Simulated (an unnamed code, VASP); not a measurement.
**Cross-check of CrTeSe between VASP and the unnamed code**

Wanted: the spread between two codes on one cell, functional and k mesh. Of the first pair: The structure shown is the start of the unnamed-code relaxation below; VASP solves that cell, so the two are compared at the walk's first step.

Calculated with the unnamed code; plane waves, with VASP 6.6.1 beside it; PBE.

## Step 1: Starting point

The cell holds 3 atoms: 1 Te, 1 Se and 1 Cr. Its edges and angles: a = 3.712 Å, b = 3.712 Å, c = 29.707 Å, α = 90.0°, β = 90.0°, γ = 120.0°. As first built, before any earlier steps moved the atoms or strained the cell (in the runner's words): the Te of the upper face replaced by Se in a single layer of CrTe2. Vacuum lies along c. The height across the vacuum is the one that the program set for its solve, not the one typed.

## Step 2: unnamed code: relaxation, PBE

The unnamed code runs on its default PAW (the set named soft_2) files.

The two programs are compared at the cell with which this relaxation starts, whose forces are those of its first step.

input.yaml

```yaml
crystal:
  lattice:
    - [3.71245283, 0.0, 0.0]
    - [-1.85622642, 3.21507846, 0.0]
    - [0.0, 0.0, 19.07343433]
  atoms:
    - { symbol: Te, position: [0.0, 0.0, 0.42257662] }
    - { symbol: Se, position: [0.66666667, 0.33333333, 0.57742338] }
    - { symbol: Cr, position: [0.33333333, 0.66666667, 0.5], spin: 3.0 }
  periodic: [true, true, false]
magnetization:
  spin_polarized: true
kpoints:
  mp_grid: { grid: [8, 8, 1] }
scf:
  occupations: { method: fermi_dirac, width: 0.05 }
hamiltonian:
  xc: pbe
  pseudopotentials: { kind: paw }
output:
  forces: true
  stress: true
relax:
  f_tol: 0.02
  max_steps: 50
  cell: {}
```

On the command line:

```bash
dft run input.yaml --threads 4 --pin off --max-ram 8192MiB --backend cpu --events-out ev --progress --plain --runs-dir out
```

Numbers of over 12 decimals in the logs are rounded to 6 here.

What it wrote:

```text
Warning: crystal.periodic: the lattice vector that does not repeat stood 0.000° off the slab's normal, 19.073 Å along it as the deck builds it. The run solves the slab on a vector along the normal, 29.707 Å long, with every atom where it was (on the deck's vector they left 16.12 Å outside them, and the widest stretch free of ions among them is 1.48 Å). A fractional position that the run reports is one of the run's ce [...]
crystal.periodic: the lattice vector that does not repeat stood 0.000° off the slab's normal, 19.073 Å along it as the deck builds it. The run solves the slab on a vector along the normal, 29.707 Å long, with every atom where it was (on the deck's vector they left 16.12 Å outside them, and the widest stretch free of ions among them is 1.48 Å). A fractional position that the run reports is one of the run's cell, which [...]
Engine: dft, x86_64-unknown-linux-gnu
Pseudopotentials: kind: paw
Pseudopotential: Te, paw, valence charge 16, recommended cutoff 420 eV (normal), Te.paw
Pseudopotential: Se, paw, valence charge 16, recommended cutoff 420 eV (normal), Se.paw
Pseudopotential: Cr, paw, valence charge 14, recommended cutoff 420 eV (normal), Cr.paw
Functional definition: PBE
  parameter kappa = 0.804
  parameter beta = 0.066725
  exchange = pbe_x(kappa = kappa, mu = beta*pi^2/3)
  correlation = pbe_c(beta = beta)
Crystal: 3 atoms, lattice volume = 354.577 Å³
Basis set: ecut = 420 eV, 6963 PW (Γ), exchange–correlation on 50×50×400 points (8 copies of the dense FFT grid, shifted against one another)
Bands: 30, of which v1, the nominal top of the filled ones, is band 23 counted from 1 (22 counted from 0)
Symmetry: 6 space group operations
Space group: P3m1 (ITA 156), of the structure as read, at distance tolerance 7.1e-5 Å
Magnetic group: BNS 156.49 (UNI 1279), of the structure as read, at distance tolerance 7.1e-5 Å
k-points: 10 of 64 (time reversal used)
Non-local potential: Te, projectors of the file, l = 0: 2, l = 1: 2, l = 2: 2, l = 3: 2
Non-local potential: Se, projectors of the file, l = 0: 2, l = 1: 2, l = 2: 3, l = 3: 1
Non-local potential: Cr, projectors of the file, l = 0: 3, l = 1: 2, l = 2: 3, l = 3: 1
PAW form: soft (Blöchl's): semilocal exchange-correlation on the pseudo side does not see the compensation charge
PAW one-centre angular grid: Te, 590 points (default); XC on 64 Gauss nodes
PAW one-centre angular grid: Se, 590 points (default); XC on 64 Gauss nodes
PAW one-centre angular grid: Cr, 590 points (default); XC on 64 Gauss nodes
Initial density: superposition of atomic densities (neutral atoms: chi_scale 0, normalization atom)
Starting moments: Σ|m| = 3 μB on 1 of 3 sites
Initial wavefunctions: pseudopotential atomic-orbital guess
Functional: x = pbe(κ = 0.804, μ = 0.219515), c = pbe(β = 0.066725)
[...]
SCF iter   6: F=-15827.751325 eV  HF=-15827.751325 eV  |F-HF|=2.96e-8  |Δ(HF+E_count)|=   3.40e-7  Δρ=1.88e-6 (↑1.88e-6 ↓9.48e-7)  dr2=1.33e-8  dr2_m=3.40e-9  M=2.279 μB ∫|m|=3.228 μB  ethr=1.39e-10  ⟨swp⟩=3.8  Hψ=2544  notcnv=0
SCF 5 converged in 6 iterations: F = -15827.751325 eV  dr2 = 1.33e-8
relax step   5: F+E_penalty+E_count = -15827.75132503 eV  Δ(F+E_penalty+E_count) = -1.531e-3 eV  max|allowed force component| = 3.163e-2 eV/Å  Δτ_max = 0.0062 Å  P = -0.057 N/m  Ω = 330.723 Å³  energy of the carried Pulay correction = +8.688e-4 eV  fix = [c, alpha, beta]  reactions: c -0.000 N/m  (6 SCF iters, dr2 threshold 1.90e-7 eV, accepted)
[...]
relax step   6: F+E_penalty+E_count = -15827.75171278 eV  Δ(F+E_penalty+E_count) = -3.877e-4 eV  max|allowed force component| = 2.283e-3 eV/Å  Δτ_max = 0.0092 Å  P = -0.000 N/m  Ω = 329.052 Å³  energy of the carried Pulay correction = +9.320e-4 eV  fix = [c, alpha, beta]  reactions: c -0.000 N/m  (6 SCF iters, dr2 threshold 6.25e-8 eV, accepted)
[...]
relax step   7: F+E_penalty+E_count = -15827.75084013 eV  Δ(F+E_penalty+E_count) = +8.727e-4 eV  max|allowed force component| = 2.496e-3 eV/Å  Δτ_max = 0.0000 Å  P = -0.000 N/m  Ω = 329.052 Å³  fix = [c, alpha, beta]  reactions: c -0.000 N/m  stress off target by 3.14e-4 N/m on what of the cell is left free  SCF on the basis re-selected at this cell (its energy is not comparable with the rows above)  (9 SCF iters)
basis re-selected at this cell: Δ(F+E_penalty+E_count) = +8.727e-4 eV, ΔP = +0.000 N/m vs the last step (what re-selecting the basis moved, of the pressure what is left beyond the Pulay correction that the steps carried, after the strain that the cell walked since its last selection, with what the two solves' SCF thresholds leave and, on support functions, any second-order correction that the steps lacked; it is no measure of the basis error at this ecutwfc). The dense FFT grid was sized anew with the basis: this SCF ran on 24×24×200 points, the steps before it on 25×25×200, so part of this shift can come from that change (see relax.cell in the input reference). [rest of the remark cut]
SCF converged after 9 iterations
Magnetization: 2.2875 μB (24.1438 up, 21.8562 down)
Absolute magnetization: 3.2198 μB (∫|ρ↑−ρ↓|, with the PAW one-centre terms)
Spin contamination: 0.2556 ħ² per cell (⟨S²⟩ above its minimum at these occupations)
Per-site moments (μB) at R_I (Å): [(-0.170314, 1.134129), (-0.128059, 1.012743), (2.450039, 1.012743)]
Free energy (F): -15827.750840 eV
Harris-Foulkes:  -15827.750840 eV  (|F-HF|=2.36e-11)
Internal energy: -15827.735774 eV  (E = F + TS)
E sigma→0 (E₀):  -15827.743307 eV
Entropy (-TS):   -0.015066 eV (-5.022 meV/atom)
Fermi energy:    -5.252007 eV
--- Per-component energies (eV) ---
  E_band       = -1553.934858
  E_kinetic    = 640.286614
  E_local      = -105665.370001  (includes V_loc(G=0)·N_el)
  E_nonlocal   = -823.826553
  E_hartree    = 52538.654512
  E_xc         = -366.839067
  E_vxc        = -378.582900  (∫ρ·V_xc dr)
  E_paw        = -7771.124244  (= ΣΔE_a)
  E_vpaw       = -403.750602  (= ΣTr[D̂ρ^β])
  E_aug_tail   = -0.000398  (compensation charges beyond the density's cutoff)
  E_ewald      = 45620.483364
  E_smearing   = -0.015066  (= −TS)
  E_closure    = 0.000000  (closes the sum)
  Σ components = -15827.750840   (vs F -15827.750840, Δ=0.00e0)
--- Forces (eV/Å), atoms counted from 1 ---
  atom   1  Te     0.00000000     0.00000000    -0.00249597
  atom   2  Se    -0.00000000    -0.00000000     0.00167034
  atom   3  Cr    -0.00000000    -0.00000000     0.00082547
  max |Σ_I F_I| component: 1.52e-7 eV/Å
--- 2D stress c σ (N/m, compression-positive) ---
       -0.000314      -0.000000       0.000000
       -0.000000      -0.000314      -0.000000
        0.000000      -0.000000      -0.000000
  P = ½ c Tr σ = -0.0003 N/m
--- Relaxed structure (6 steps of the walk, 5 accepted, 1 SCFs on fresh bases) ---
  F+E_penalty+E_count = -15827.75084013 eV   max|allowed force component| = 2.496e-3 eV/Å   (the final SCF, on the basis selected at the relaxed cell)
  cell:  # Å, volume = 329.0522 Å³
    - [3.576336, 2.7809083982519407e-9, 0]
    - [-1.788168, 3.097197, 0]
    - [0, 0, 29.706919]
  atoms:
    - { symbol: Te, position: [-1.757637488108502e-18, 0, 0.265382] }
    - { symbol: Se, position: [0.666667, 0.333333, 0.371206] }
    - { symbol: Cr, position: [0.333333, 0.666667, 0.326493] }
```

It took 24 s on 4 threads of Intel Xeon 6975P-C (Granite Rapids), shared host; peak memory 0.78 GiB.

## Step 3: VASP: single point, PBE, start cell, pair 1

The same cell, functional, mesh and smearing now go to VASP, with its own data sets.

Lines of VASP's logs that name or quote its potential files are left out.

INCAR

```
SYSTEM = CrTeSe
PREC = Accurate
ENCUT = 400
EDIFF = 1E-06
NELM = 200
ISMEAR = -1
SIGMA = 0.05
LREAL = .FALSE.
ALGO = Normal
GGA = PE
NBANDS = 21
ISPIN = 2
MAGMOM = -0.17 -0.13 2.45
LASPH = .TRUE.
LMAXMIX = 4
LORBIT = 11
LWAVE = .FALSE.
LCHARG = .FALSE.
ISIF = 2
LDIPOL = .TRUE.
IDIPOL = 3
DIPOL = 0.5 0.5 0.321
LVHAR = .TRUE.
GGA_COMPAT = .FALSE.
NELMDL = -8
KPAR = 2
```

POSCAR

```
CrTeSe
1.0
    3.7124530000      0.0000000000      0.0000000000
   -1.8562260000      3.2150780000      0.0000000000
    0.0000000000      0.0000000000     29.7069190000
Te Se Cr
1 1 1
Direct
    0.0000000000      0.0000000000      0.2713168269
    0.6666665389      0.3333334370      0.3707367634
    0.3333333472      0.6666668740      0.3210267951
```

KPOINTS

```
Automatic mesh
0
Gamma
8 8 1
0 0 0
```

The projector-augmented-wave data sets are Te, Se and Cr_pv (PBE family, release 64).

On the command line:

```bash
mpirun -np 2 vasp_std
```

What it wrote:

```text
[banner, memory and clock lines left out]
running    2 mpi-ranks, on    1 nodes
 distrk:  each k-point on    1 cores,    2 groups
 distr:  one band on    1 cores,    1 groups

 POSCAR found type information on POSCAR TeSeCr
 POSCAR found :  3 types and       3 ions
 LDA part: xc-table for (Slater+PW92), standard interpolation
 POSCAR, INCAR and KPOINTS ok, starting setup
 FFT: planning ... GRIDC
 FFT: planning ... GRID_SOFT
 FFT: planning ... GRID
 WAVECAR not read
 entering main loop
       N       E                     dE             d eps       ncg     rms          rms(c)
DAV:   1     0.112223610569E+03    0.11222E+03   -0.92204E+03  1088   0.648E+02
DAV:   2    -0.822651156328E+01   -0.12045E+03   -0.11790E+03  1090   0.182E+02
DAV:   3    -0.185518528811E+02   -0.10325E+02   -0.10212E+02  1071   0.464E+01
DAV:   4    -0.188308373960E+02   -0.27898E+00   -0.27836E+00  1184   0.841E+00
DAV:   5    -0.188370380681E+02   -0.62007E-02   -0.61990E-02  1253   0.106E+00
DAV:   6    -0.188371827998E+02   -0.14473E-03   -0.14473E-03  1242   0.149E-01
DAV:   7    -0.188371865890E+02   -0.37892E-05   -0.37890E-05  1306   0.218E-02
DAV:   8    -0.188371866806E+02   -0.91596E-07   -0.91830E-07   896   0.331E-03    0.149E+01
DAV:   9    -0.271807113611E+02   -0.83435E+01   -0.12676E+02   995   0.546E+01    0.380E+01
DAV:  10    -0.164429420516E+02    0.10738E+02   -0.72538E+01  1004   0.541E+01    0.745E+00
DAV:  11    -0.167737910707E+02   -0.33085E+00   -0.19096E+00   935   0.684E+00    0.370E+00
DAV:  12    -0.167224829133E+02    0.51308E-01   -0.43944E-01   966   0.333E+00    0.182E+00
DAV:  13    -0.167327705854E+02   -0.10288E-01   -0.92043E-02   997   0.132E+00    0.770E-01
DAV:  14    -0.167491769513E+02   -0.16406E-01   -0.41507E-02  1066   0.775E-01    0.451E-01
[...]
DAV:  29    -0.168202833616E+02   -0.20474E-03   -0.81347E-07   896   0.232E-03    0.126E-03
DAV:  30    -0.168203764218E+02   -0.93060E-04   -0.14471E-07   742   0.113E-03    0.904E-04
DAV:  31    -0.168204299584E+02   -0.53537E-04   -0.13955E-07   741   0.111E-03    0.605E-04
DAV:  32    -0.168204669075E+02   -0.36949E-04   -0.15755E-07   765   0.101E-03    0.413E-04
DAV:  33    -0.168204892389E+02   -0.22331E-04   -0.12440E-07   714   0.887E-04    0.196E-04
DAV:  34    -0.168204949305E+02   -0.56917E-05   -0.24119E-08   718   0.462E-04    0.147E-04
DAV:  35    -0.168204961574E+02   -0.12268E-05   -0.52433E-09   645   0.259E-04    0.104E-04
DAV:  36    -0.168204970741E+02   -0.91668E-06   -0.75503E-09   638   0.244E-04
   1 F= -.16820497E+02 E0= -.16813023E+02  d E =-.149486E-01  mag=     2.2553
```

Parts of OUTCAR (step 3):

```text
ion  position               nearest neighbor table
   1  0.000  0.000  0.271-   3 2.60   3 2.60   3 2.60
   2  0.667  0.333  0.371-   3 2.60   3 2.60   3 2.60
   3  0.333  0.667  0.321-   1 2.60   2 2.60   2 2.60   1 2.60   1 2.60   2 2.60

  LATTYP: Found a hexagonal cell.
 ALAT       =     3.7124530000
 C/A-ratio  =     8.0019650080

 Subroutine GETGRP returns: Found  6 space group operations
 (whereof  6 operations were pure point group operations)

The static configuration has the point symmetry C_3v.

 Found     10 irreducible k-points:

   k-points           NKPTS =     10   k-points in BZ     NKDIM =     10   number of bands    NBANDS=     21

   dimension x,y,z NGX =    24 NGY =   24 NGZ =  196
   dimension x,y,z NGXF=    48 NGYF=   48 NGZF=  392

   ENCUT  =  400.0 eV  29.40 Ry    5.42 a.u.   6.05  6.05 48.44*2*pi/ulx,y,z

   NELECT =      24.0000    total number of electrons

 k-points in reciprocal lattice and weights: Automatic mesh
   0.00000000  0.00000000  0.00000000       0.016
   0.12500000  0.00000000  0.00000000       0.094
   0.25000000  0.00000000  0.00000000       0.094
   0.37500000  0.00000000  0.00000000       0.094
   0.50000000  0.00000000  0.00000000       0.047
   0.12500000  0.12500000  0.00000000       0.094
   0.25000000  0.12500000  0.00000000       0.188
   0.37500000  0.12500000  0.00000000       0.188
   0.25000000  0.25000000  0.00000000       0.094
   0.37500000  0.25000000  0.00000000       0.094

 dipolmoment           0.000000      0.000000      0.031836 electrons x Angstroem

 average (electrostatic) potential at core
       1 -97.2623       2 -61.1438       3 -79.5569

 E-fermi :  -3.4109

 spin component 1
 k-point     1 :       0.0000    0.0000    0.0000
  band No.  band energies     occupation
    ...
      8      -5.8502      1.00000
      9      -4.4751      1.00000
     10      -4.4751      1.00000
     11      -3.9371      0.99997
     12      -3.8159      0.99970
     13      -2.4643      0.00000
     14      -2.4643      0.00000
     15      -0.2662      0.00000
     16      -0.2662      0.00000
     17       1.1737      0.00000
    ...

 k-point     2 :       0.1250    0.0000    0.0000
  band No.  band energies     occupation
    ...
      8      -5.7848      1.00000
      9      -4.7566      1.00000
     10      -4.6113      1.00000
     11      -4.1008      1.00000
     12      -3.5800      0.96716
     13      -2.9239      0.00006
     14      -2.5672      0.00000
     15      -1.1702      0.00000
     16      -0.4650      0.00000
     17       1.5054      0.00000
    ...

 k-point     3 :       0.2500    0.0000    0.0000
  band No.  band energies     occupation
    ...
      8      -5.8399      1.00000
      9      -5.6567      1.00000
     10      -4.8152      1.00000
     11      -4.3225      1.00000
     12      -3.6547      0.99243
     13      -3.3224      0.14549
     14      -2.9750      0.00016
     15      -1.7410      0.00000
     16      -0.6942      0.00000
     17       2.0804      0.00000
    ...

 k-point     4 :       0.3750    0.0000    0.0000
  band No.  band energies     occupation
    ...
     10      -4.6945      1.00000
     11      -4.5837      1.00000
     12      -4.2295      1.00000
     13      -3.6031      0.97903
     14      -3.5909      0.97341
     15      -1.2871      0.00000
     16      -0.7597      0.00000
     17       1.6464      0.00000
     18       2.7532      0.00000
     19       2.8680      0.00000
    ...

 k-point     5 :       0.5000    0.0000    0.0000
  band No.  band energies     occupation
    ...
     10      -4.6762      1.00000
     11      -4.3479      1.00000
     12      -4.3162      1.00000
     13      -4.0870      1.00000
     14      -3.8751      0.99991
     15      -1.0476      0.00000
     16      -0.7672      0.00000
     17       1.4637      0.00000
     18       2.4791      0.00000
     19       2.8635      0.00000
    ...

 k-point     6 :       0.1250    0.1250    0.0000
  band No.  band energies     occupation
    ...
      8      -5.7503      1.00000
      9      -5.3820      1.00000
     10      -4.9650      1.00000
     11      -4.2419      1.00000
     12      -3.4832      0.80933
     13      -3.2108      0.01794
     14      -2.9587      0.00012
     15      -1.4294      0.00000
     16      -1.1099      0.00000
     17       1.9725      0.00000
    ...

  Total       -0.6831378     -0.6831375      0.7922162     -0.0000001      0.0000000     -0.0000000
  in kB       -3.0868022     -3.0868011      3.5796801     -0.0000005      0.0000000     -0.0000000
  external PRESSURE =      -0.8646411 kB  Pullay stress =       0.0000000 kB

  energy-cutoff  :      400.00
  volume of cell :      354.58
      direct lattice vectors                 reciprocal lattice vectors
     3.712453000  0.000000000  0.000000000     0.269363679  0.155517180  0.000000000
    -1.856226000  3.215078000  0.000000000     0.000000000  0.311034445  0.000000000
     0.000000000  0.000000000 29.706919000     0.000000000  0.000000000  0.033662192

 POSITION                                       TOTAL-FORCE (eV/Angst)
 -----------------------------------------------------------------------------------
      0.00000      0.00000      8.05999        -0.000000      0.000000     -1.348320
      1.85623      1.07169     11.01345         0.000000      0.000000     -0.721940
     -0.00000      2.14339      9.53672         0.000000     -0.000000      2.070260
 -----------------------------------------------------------------------------------
    total drift:                                0.000485     -0.000625      0.001559

  FREE ENERGIE OF THE ION-ELECTRON SYSTEM (eV)
  ---------------------------------------------------
  free  energy   TOTEN  =       -16.8204970741 eV

  energy  without entropy=      -16.8055484878  energy(sigma->0) =      -16.81302278

 vacuum level on the upper side and lower side of the slab         2.393         1.910

 total charge
# of ion       s       p       d       tot
------------------------------------------
    1        1.383   2.011   0.044   3.438
    2        1.477   2.258   0.027   3.762
    3        0.294   6.255   4.108  10.656
--------------------------------------------------
tot          3.154  10.524   4.178  17.856

 magnetization (x)
# of ion       s       p       d       tot
------------------------------------------
    1       -0.005  -0.181   0.008  -0.177
    2       -0.004  -0.219   0.005  -0.218
    3        0.045   0.023   2.588   2.656
--------------------------------------------------
tot          0.036  -0.377   2.602   2.261

[... 6 further parts left out ...]
```

The cell holds one magnetic atom, so no antiferromagnetic order fits into it.

## Step 4: Comparison

Known differences besides the potentials themselves: VASP starts from the moments at which the unnamed code ended; the unnamed code cuts the interaction across the vacuum, VASP repeats the sheet with a dipole correction (LDIPOL); the data sets hold 46 valence electrons in the unnamed code (on its default PAW (the set named soft_2) files) and 24 in VASP; the cutoff is 420 eV in the unnamed code and 400 eV in VASP. Total energies have different zeros and are not compared.

Forces (eV/Å; atoms numbered as in POSCAR):

| atom | unnamed code x, y, z | VASP x, y, z |
| --- | --- | --- |
| Te1 | 0.000, 0.000, -1.352 | 0.000, 0.000, -1.348 |
| Se2 | 0.000, 0.000, -0.727 | 0.000, 0.000, -0.722 |
| Cr3 | 0.000, 0.000, 2.079 | 0.000, 0.000, 2.070 |

The forces differ by 3.6 meV/Å r.m.s., which is 0.4 % of the r.m.s. force of 0.858 eV/Å (both taken over all components). Moments aren't recorded for both runs of this pair, so they may hold unlike magnetic states. Where the cell holds vacuum, a pressure given here is an average over it and none of the material.

## Step 5: unnamed code: relaxation, PBE

This run makes the geometry at which the two programs are then compared.

The structure compared here is the end of the unnamed-code relaxation.

This is the run of step 2 again, met here at its other cell.

(Continued in part 2 of 2.)

[Lines on the potential files, build, host, timing and source positions are cut from VASP's logs without a mark.]

[Logs are printed without paths, hosts, clocks, repeated set-up lines and the standing remarks that a program may print on its own settings, such as how far it seeks lower states.]

[Hosts, paths, dates, database ids (printed as entryN), source tags and the programs' standing remarks are cut or masked in the printed files.]

[VASP runs that did not converge can be left out without a line of their own.]
